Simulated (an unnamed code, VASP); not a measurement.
# Cross-check of BiBrO between VASP and the unnamed code, part 2 of 2

Aim: how closely do two programs agree when they are given the same cell, functional and k mesh?

VASP 6.6.1 and the unnamed code.

So far: Starting point; VASP: band structure, PBE0.

The database entry behind the starting cell differs from later determinations by our own check (0.1 to 0.3 % short, probably kX units), so it need not match the best structure at ambient conditions.

## (3) the unnamed code: band structure, PBE0

Level of this step: the unnamed code beside VASP: Kohn-Sham DFT, plane waves, PBE0 (unnamed code).

The unnamed code runs on its default PAW (the set named soft_2) files.

The same cell, functional, mesh and smearing now go to the unnamed code, which takes its cutoff from its data sets.

File input.yaml:

```yaml
crystal:
  lattice:
    - [3.916, 0.0, 0.0]
    - [0.0, 3.916, 0.0]
    - [0.0, 0.0, 8.077]
  atoms:
    - { symbol: Bi, position: [0.0, 0.5, 0.154] }
    - { symbol: Bi, position: [0.5, 0.0, 0.846] }
    - { symbol: Br, position: [0.0, 0.5, 0.653] }
    - { symbol: Br, position: [0.5, 0.0, 0.347] }
    - { symbol: O, position: [0.0, 0.0, 0.0] }
    - { symbol: O, position: [0.5, 0.5, 0.0] }
hamiltonian:
  xc: pbe0
  pseudopotentials: { kind: paw }
kpoints:
  mp_grid: { grid: [4, 4, 2] }
  band_path:
    path:
      - [0.0, 0.0, 0.0]
      - [0.0, 0.4, 0.0]
      - [0.3, 0.5, 0.0]
      - [0.3, 0.3, 0.0]
      - [0.0, 0.0, 0.1]
      - [0.0, 0.0, 0.5]
      - [0.0, 0.4, 0.5]
      - [0.3, 0.5, 0.5]
      - [0.3, 0.3, 0.5]
      - [0.0, 0.5, 0.1]
      - [0.5, 0.5, 0.0]
      - [0.5, 0.5, 0.5]
    npoints: 1
scf:
  occupations: { method: gaussian, width: 0.02 }
  n_extra_bands: 9
output:
  forces: true
  stress: true
  eigenvalues: true
```

Command:

```
> dft run input.yaml --threads 4 --pin off --max-ram 9216MiB --backend cpu --events-out ev --progress --plain --runs-dir out
```

Numbers of over 12 decimals in the logs are rounded to 6 here.

The log of the run:

```text
Warning: output.stress: scf.convergence.dr2_threshold = 1e-7 eV (the SCF's general default) is looser than the 6e-10 eV advised for a printed stress (1e-10 eV for each atom of the cell: 6). What an SCF threshold leaves in a stress goes as its square root, and in the free energy as the threshold itself, and one threshold admits the most on a small cell: [figures from the program's tests cut] Set scf.convergence.dr2_threshold to 6e-10 eV or tighter. The threshold is an SCF's pass mark: one that does not reach it within its budget of iterations ends unconverged, or closes short of it on a stop that the run arms, and scf.convergence.dr2_threshold's page says what that costs each kind of run
Warning: output.stress: scf.exx.energy_threshold = 1e-6 eV is looser than the 6e-8 eV advised for a stress under a hybrid functional (1e-8 eV for each atom of the cell: 6). Every SCF of the exchange loop can meet its threshold on dr2 while the loop round them stops early: no threshold on dr2 bounds what that leaves in the stress. Set scf.exx.energy_threshold to 6e-8 eV or tighter. The threshold is the loop's pass mark: a loop that does not reach it within its budget of cycles ends unconverged, and scf.exx.energy_threshold's page has the law
scf.n_extra_bands = 9 over 28 filled bands (N_el = 56.0): the run solves 37 bands
Engine: dft, aarch64-unknown-linux-gnu
Pseudopotentials: kind: paw
Pseudopotential: Bi, paw, valence charge 15, recommended cutoff 420 eV (normal), Bi.paw
Pseudopotential: Br, paw, valence charge 7, recommended cutoff 420 eV (normal), Br.paw
Pseudopotential: O, paw, valence charge 6, recommended cutoff 420 eV (normal), O.paw
Functional definition: PBE0
  parameter a = 0.25
  parameter kappa = 0.804
  parameter beta = 0.066725
  exchange = (1 - a)*pbe_x(kappa = kappa, mu = beta*pi^2/3) + a*exact_x
  correlation = pbe_c(beta = beta)
Crystal: 6 atoms, lattice volume = 123.861 Å³
Basis set: ecut = 420 eV, 2419 PW (Γ), exchange–correlation on 54×54×108 points (8 copies of the dense FFT grid, shifted against one another)
Bands: 37, of which v1, the nominal top of the filled ones, is band 28 counted from 1 (27 counted from 0)
Symmetry: 16 space group operations
Space group: P4/nmm (ITA 129), of the structure as read, at distance tolerance 5.0e-5 Å
k-points: 12 of 32
Non-local potential: Bi, projectors of the file, l = 0: 2, l = 1: 2, l = 2: 2, l = 3: 2
Non-local potential: Br, projectors of the file, l = 0: 2, l = 1: 2, l = 2: 2
Non-local potential: O, projectors of the file, l = 0: 2, l = 1: 2, l = 2: 1
PAW form: soft (Blöchl's): semilocal exchange-correlation on the pseudo side does not see the compensation charge
PAW frozen core: Bi, regenerated for the run's functional, and the local potential with it (the file was generated under x = pbe(κ = 0.804, μ = 0.219515), c = pbe(β = 0.066725))
PAW frozen core: Br, regenerated for the run's functional, and the local potential with it (the file was generated under x = pbe(κ = 0.804, μ = 0.219515), c = pbe(β = 0.066725))
PAW frozen core: O, regenerated for the run's functional, and the local potential with it (the file was generated under x = pbe(κ = 0.804, μ = 0.219515), c = pbe(β = 0.066725))
PAW one-centre angular grid: Bi, 590 points (default); XC on 64 Gauss nodes
PAW one-centre angular grid: Br, 110 points (default); XC on 64 Gauss nodes
PAW one-centre angular grid: O, 110 points (default); XC on 64 Gauss nodes
Initial density: superposition of atomic densities (neutral atoms: chi_scale 0, normalization atom), corrected by the library's trained network
Initial wavefunctions: pseudopotential atomic-orbital guess
Functional: x = pbe(κ = 0.804, μ = 0.219515), c = pbe(β = 0.066725), warm-up for x = 0.75 pbe(κ = 0.804, μ = 0.219515) + 0.25 exact, c = pbe(β = 0.066725)
SCF iter   1: F=—  HF=-31495.987814 eV  |F-HF|=—  |Δ(HF+E_count)|=         —  Δρ=1.98e-3  dr2=8.89e-3  ethr=1.77e-3  ⟨swp⟩=14.4  Hψ=2115  notcnv=0
preconditioner: auto → none  [insulator: Δε(μ)=2.255 eV  Ē_g=17.936 eV  σ=0.020 eV  W_gap=1.00  n_scr=30 (ndim 8)  ℏωp=25.0 eV  f_vac=0.002  D(μ)=0.00/eV (n_scr^D=0)]
SCF iter   2: F=—  HF=-31495.990004 eV  |F-HF|=—  |Δ(HF+E_count)|=   2.19e-3  Δρ=8.62e-4  dr2=1.08e-3  ethr=1.59e-5  ⟨swp⟩=6.2  Hψ=1408  notcnv=0  defer=10
SCF iter   3: F=-31495.990201 eV  HF=-31495.990271 eV  |F-HF|=7.03e-5  |Δ(HF+E_count)|=   2.68e-4  Δρ=2.09e-4  dr2=1.18e-4  ethr=1.93e-6  ⟨swp⟩=3.4  Hψ=987  notcnv=0  defer=4
SCF 1 stopped early in 3 iterations: F = -31495.990201 eV  dr2 = 1.18e-4
  greatest PAW one-centre occupation: 0.991 electrons in one spin orbital (limit 2), on the Bi atom at site 1 (counted from 0), in its partial waves of l = 2
Initial density: handed on by an earlier stage of this run
Initial wavefunctions: those handed on with the density
Functional: x = 0.75 pbe(κ = 0.804, μ = 0.219515) + 0.25 exact, c = pbe(β = 0.066725)
Frozen-core exchange: fock
SCF iter   1: F=—  HF=-31500.263846 eV  |F-HF|=—  |Δ(HF+E_count)|=         —  Δρ=7.06e-3  dr2=7.24e-2  ethr=2.11e-6  ⟨swp⟩=8.4  Hψ=2237  notcnv=0
preconditioner: auto → none  [insulator: Δε(μ)=3.908 eV  Ē_g=20.787 eV  σ=0.020 eV  W_gap=1.00  n_scr=30 (ndim 8)  ℏωp=25.0 eV  f_vac=0.003  D(μ)=0.00/eV (n_scr^D=0)]
SCF iter   2: F=—  HF=-31500.244020 eV  |F-HF|=—  |Δ(HF+E_count)|=   1.98e-2  Δρ=4.87e-3  dr2=2.14e-2  ethr=2.11e-6  ⟨swp⟩=4.5  Hψ=1605  notcnv=0
SCF iter   3: F=—  HF=-31500.241031 eV  |F-HF|=—  |Δ(HF+E_count)|=   2.99e-3  Δρ=1.94e-3  dr2=1.31e-2  ethr=2.11e-6  ⟨swp⟩=4.2  Hψ=1467  notcnv=0
SCF iter   4: F=—  HF=-31500.266595 eV  |F-HF|=—  |Δ(HF+E_count)|=   2.56e-2  Δρ=1.46e-3  dr2=3.98e-3  ethr=2.11e-6  ⟨swp⟩=4.2  Hψ=1622  notcnv=0
iter 5 solved again at ethr=6.46e-8 eV; its pass at ethr=2.11e-6 eV (dr2=3.62e-5 eV) is discarded
SCF iter   5: F=—  HF=-31500.265493 eV  |F-HF|=—  |Δ(HF+E_count)|=   1.10e-3  Δρ=2.02e-4  dr2=1.63e-4  ethr=6.46e-8  ⟨swp⟩=3.0  Hψ=2077  notcnv=0
SCF iter   6: F=—  HF=-31500.266269 eV  |F-HF|=—  |Δ(HF+E_count)|=   7.76e-4  Δρ=3.91e-4  dr2=3.08e-4  ethr=6.46e-8  ⟨swp⟩=4.2  Hψ=1380  notcnv=0
SCF iter   7: F=-31500.266206 eV  HF=-31500.266207 eV  |F-HF|=1.40e-6  |Δ(HF+E_count)|=   6.13e-5  Δρ=4.60e-5  dr2=5.28e-6  ethr=6.46e-8  ⟨swp⟩=3.4  Hψ=1097  notcnv=0
SCF 2 stopped early in 7 iterations: F = -31500.266206 eV  dr2 = 5.28e-6
  Residual-converged pass: ⟨swp⟩=4.9  Hψ=1436  notcnv=0  max |occ|·‖R‖ = 6.3e-6 eV (tolerance 6.7e-6 eV)  dr2=5.31e-6  dr2_onsite=4.37e-7  max |Δocc| = 0.0e0
hybrid outer 1: dexx = +3.161e-2 eV, tail = 8.80e-5 eV
Frozen-core exchange: fock
SCF iter   1: F=—  HF=-31500.266146 eV  |F-HF|=—  |Δ(HF+E_count)|=         —  Δρ=7.75e-5  dr2=1.35e-5  ethr=7.86e-7  ⟨swp⟩=4.4  Hψ=990  notcnv=0
preconditioner: auto → none  [insulator: Δε(μ)=3.875 eV  Ē_g=20.821 eV  σ=0.020 eV  W_gap=1.00  n_scr=30 (ndim 8)  ℏωp=25.0 eV  f_vac=0.003  D(μ)=0.00/eV (n_scr^D=0)]
SCF iter   2: F=—  HF=-31500.266146 eV  |F-HF|=—  |Δ(HF+E_count)|=   8.02e-8  Δρ=2.36e-5  dr2=5.66e-7  ethr=2.03e-8  ⟨swp⟩=3.9  Hψ=1069  notcnv=0
SCF iter   3: F=—  HF=-31500.266147 eV  |F-HF|=—  |Δ(HF+E_count)|=   1.32e-6  Δρ=1.37e-5  dr2=3.84e-7  ethr=5.81e-10  ⟨swp⟩=4.5  Hψ=1297  notcnv=0
SCF iter   4: F=—  HF=-31500.266147 eV  |F-HF|=—  |Δ(HF+E_count)|=   7.16e-8  Δρ=2.44e-6  dr2=1.41e-8  ethr=5.81e-10  ⟨swp⟩=2.4  Hψ=794  notcnv=0
SCF iter   5: F=—  HF=-31500.266147 eV  |F-HF|=—  |Δ(HF+E_count)|=   3.54e-8  Δρ=2.48e-6  dr2=1.38e-8  ethr=1.16e-11  ⟨swp⟩=4.8  Hψ=1479  notcnv=0
SCF iter   6: F=-31500.266147 eV  HF=-31500.266147 eV  |F-HF|=3.64e-11  |Δ(HF+E_count)|=   3.06e-9  Δρ=3.34e-7  dr2=1.89e-10  ethr=1.16e-11  ⟨swp⟩=3.0  Hψ=903  notcnv=0
SCF 3 converged in 6 iterations: F = -31500.266147 eV  dr2 = 1.89e-10
  Residual-converged pass: ⟨swp⟩=4.0  Hψ=1151  notcnv=0  max |occ|·‖R‖ = 7.4e-7 eV (tolerance 7.7e-7 eV)  dr2=1.98e-10  dr2_onsite=2.11e-11  max |Δocc| = 0.0e0
hybrid outer 2: dexx = +1.671e-6 eV, tail = 3.38e-8 eV, Δε = 3.89e-3 eV (about 8.86e-5 eV left of the loop's levels), ΔF = 7.11e-3 eV/Å (tail 7.71e-4)
NSCF: frozen V_eff on 12 k-points
hybrid SCF converged: 2 outer / 13 inner (+3 warm-up), last move |dexx| = 1.67e-6 eV, tail = 3.38e-8 eV
Stability not checked: this state was not tested for a lower state beside it, because the functional holds exact exchange (a hybrid, or Hartree-Fock), whose exchange loop this test does not read (fock_operator; see scf.lower_state_search)
Free energy (F): -31500.266148 eV
Frozen-core exchange: fock
Harris-Foulkes:  -31500.266148 eV  (|F-HF|=3.64e-11)
Internal energy: -31500.266148 eV  (E = F + TS)
E sigma→0 (E₀):  -31500.266148 eV
Fermi energy:    8.401322 eV
--- Per-component energies (eV) ---
  E_band       = -341.726894
  E_kinetic    = 1218.478377
  E_local      = -5438.986041  (includes V_loc(G=0)·N_el)
  E_nonlocal   = 1366.835021
  E_hartree    = 1993.612438
  E_xc         = -753.786238
  E_vxc        = -530.264948  (∫ρ·V_xc dr)
  E_exx        = -158.145490  (= α·E_x^exact, valence–valence)
  E_paw        = -26211.485737  (= ΣΔE_a)
  E_vpaw       = -628.726923  (= ΣTr[D̂ρ^β])
  E_aug_tail   = 0.004015  (compensation charges beyond the density's cutoff)
  E_ewald      = -3516.430001
  E_core_change = -0.362492  (= ΣΔE_core)
  E_smearing   = -0.000000  (= −TS)
  E_closure    = 0.000000  (closes the sum)
  Σ components = -31500.266148   (vs F -31500.266148, Δ=0.00e0)
--- Forces (eV/Å), atoms counted from 1 ---
  atom   1  Bi    -0.00000000     0.00000000    -0.12816609
  atom   2  Bi     0.00000000     0.00000000     0.12816609
  atom   3  Br    -0.00000000     0.00000000     0.14429955
  atom   4  Br     0.00000000     0.00000000    -0.14429955
  atom   5  O      0.00000000     0.00000000    -0.00000000
  atom   6  O     -0.00000000     0.00000000     0.00000000
  max |Σ_I F_I| component: 5.55e-17 eV/Å
--- Stress (GPa, compression-positive) ---
        0.441031       0.000000      -0.000000
        0.000000       0.441031       0.000000
       -0.000000       0.000000       0.745787
  P = ⅓ Tr σ = 0.5426 GPa (5.426 kbar)
--- Band table (eV; the first three rows and the last of 12) ---
  k-point 0: bands = [... 24 lower, 5.3412, 5.6558, 5.6558, 5.8569, 10.5848, 11.5213, 13.3257, 13.3257, ... 5 higher]
  k-point 1: bands = [... 24 lower, 5.3752, 5.9716, 5.9716, 6.3797, 10.3384, 10.7687, 13.1440, 13.1440, ... 5 higher]
  k-point 2: bands = [... 24 lower, 5.8196, 6.0047, 6.0788, 6.4070, 12.2439, 12.5389, 12.5459, 13.0614, ... 5 higher]
  k-point 11: bands = [... 24 lower, 5.1194, 5.1194, 5.2449, 5.2449, 12.3031, 12.3031, 13.8041, 13.8041, ... 5 higher]
```

Elapsed: 1.7 min, on 4 threads of Arm Neoverse N1, shared host; peak memory 1.6 GiB.

## (4) Comparison

Known differences besides the PAW data sets themselves: exact exchange at q = 0 is treated differently, which shows on coarse meshes; VASP keeps PBE cores, the unnamed code makes them for the functional; the cutoff is 420 eV in the unnamed code and 520 eV in VASP; VASP takes a coarser grid for exact exchange (PRECFOCK = Fast). Total energies have different zeros and are not compared.

Both answers:

```csv
quantity,unnamed code,VASP,difference
gap over the path points (eV),3.708,3.724,-0.016
```

Forces (eV/Å; atoms numbered as in POSCAR):

```csv
atom,"unnamed code x, y, z","VASP x, y, z"
Bi1,"0.000, 0.000, -0.128","0.000, 0.000, -0.062"
Bi2,"0.000, 0.000, 0.128","0.000, 0.000, 0.062"
Br3,"0.000, 0.000, 0.144","0.000, 0.000, 0.145"
Br4,"0.000, 0.000, -0.144","0.000, 0.000, -0.145"
O5,"0.000, 0.000, 0.000","0.000, 0.000, 0.000"
O6,"0.000, 0.000, 0.000","0.000, 0.000, 0.000"
```

Levels at points of the path, from each program's valence-band top (eV; 4 filled, then empty):

```csv
k (reciprocal lattice),unnamed code,VASP
0.000 0.000 0.000,-1.29 -0.97 -0.97 -0.77 3.95 4.89 6.70,-1.29 -0.98 -0.98 -0.78 3.96 4.89 6.71
0.000 0.400 0.000,-0.85 -0.70 -0.32 -0.11 5.80 6.33 6.38,-0.85 -0.71 -0.31 -0.11 5.81 6.34 6.40
0.300 0.500 0.000,-1.30 -1.30 -1.17 -1.17 5.47 5.47 6.79,-1.29 -1.29 -1.16 -1.16 5.48 5.48 6.79
0.300 0.300 0.000,-1.23 -1.00 -0.82 -0.71 5.17 6.14 6.31,-1.23 -1.00 -0.82 -0.71 5.19 6.16 6.32
0.000 0.000 0.100,-1.33 -0.93 -0.93 -0.72 3.92 4.82 6.68,-1.33 -0.93 -0.93 -0.73 3.93 4.83 6.70
0.000 0.000 0.500,-1.25 -0.66 -0.66 -0.25 3.71 4.14 6.51,-1.24 -0.66 -0.66 -0.25 3.72 4.13 6.53
0.000 0.400 0.500,-0.93 -0.63 -0.53 0.00 5.76 6.15 6.53,-0.94 -0.63 -0.53 0.00 5.78 6.16 6.56
0.300 0.500 0.500,-1.54 -1.54 -0.87 -0.87 5.30 5.30 7.29,-1.54 -1.54 -0.86 -0.86 5.31 5.31 7.30
0.300 0.300 0.500,-1.61 -1.48 -0.71 -0.36 4.51 6.36 6.64,-1.61 -1.48 -0.71 -0.36 4.52 6.37 6.65
0.000 0.500 0.100,-0.73 -0.73 -0.19 -0.19 6.00 6.00 6.61,-0.74 -0.74 -0.18 -0.18 6.01 6.01 6.63
```

The forces differ by 22 meV/Å r.m.s., which is 41.7 % of the r.m.s. force of 0.05 eV/Å (both taken over all components). Among the levels compared (up to four filled and three empty ones at each point), filled levels agree within 18 meV and empty ones within 22 meV.

## (5) Further runs

The difference is large enough to ask for its cause, so further runs change the set-up of one program at a time, as the table lists.

| run | r.m.s. force difference (meV/Å) |
| --- | --- |
| as above | 22 |
| cores kept as stored, as VASP does | 20 |

The further unnamed-code run took 1.8 min on 4 threads of Arm Neoverse N1, shared host.

## (6) What came out

```
r.m.s. force difference (band structure, PBE0) : 22 meV/Å
```

The r.m.s. force difference is 22 meV/Å (band structure, PBE0), beyond the 12 meV/Å picked in this series as the mark of a large difference. For band structure, PBE0: no further run halves the r.m.s. force difference; only the unnamed code's side was varied. 2 further runs on this material are not shown. How closely two codes agree says nothing of how well the functional describes the real material.

[Lines on the potential files, build, host, timing and source positions are cut from VASP's logs without a mark.]

[Logs are printed without paths, hosts, clocks, repeated set-up lines and the standing remarks that a program may print on its own settings, such as how far it seeks lower states.]

[Hosts, paths, dates, database ids (printed as entryN), source tags and the programs' standing remarks are cut or masked in the printed files.]
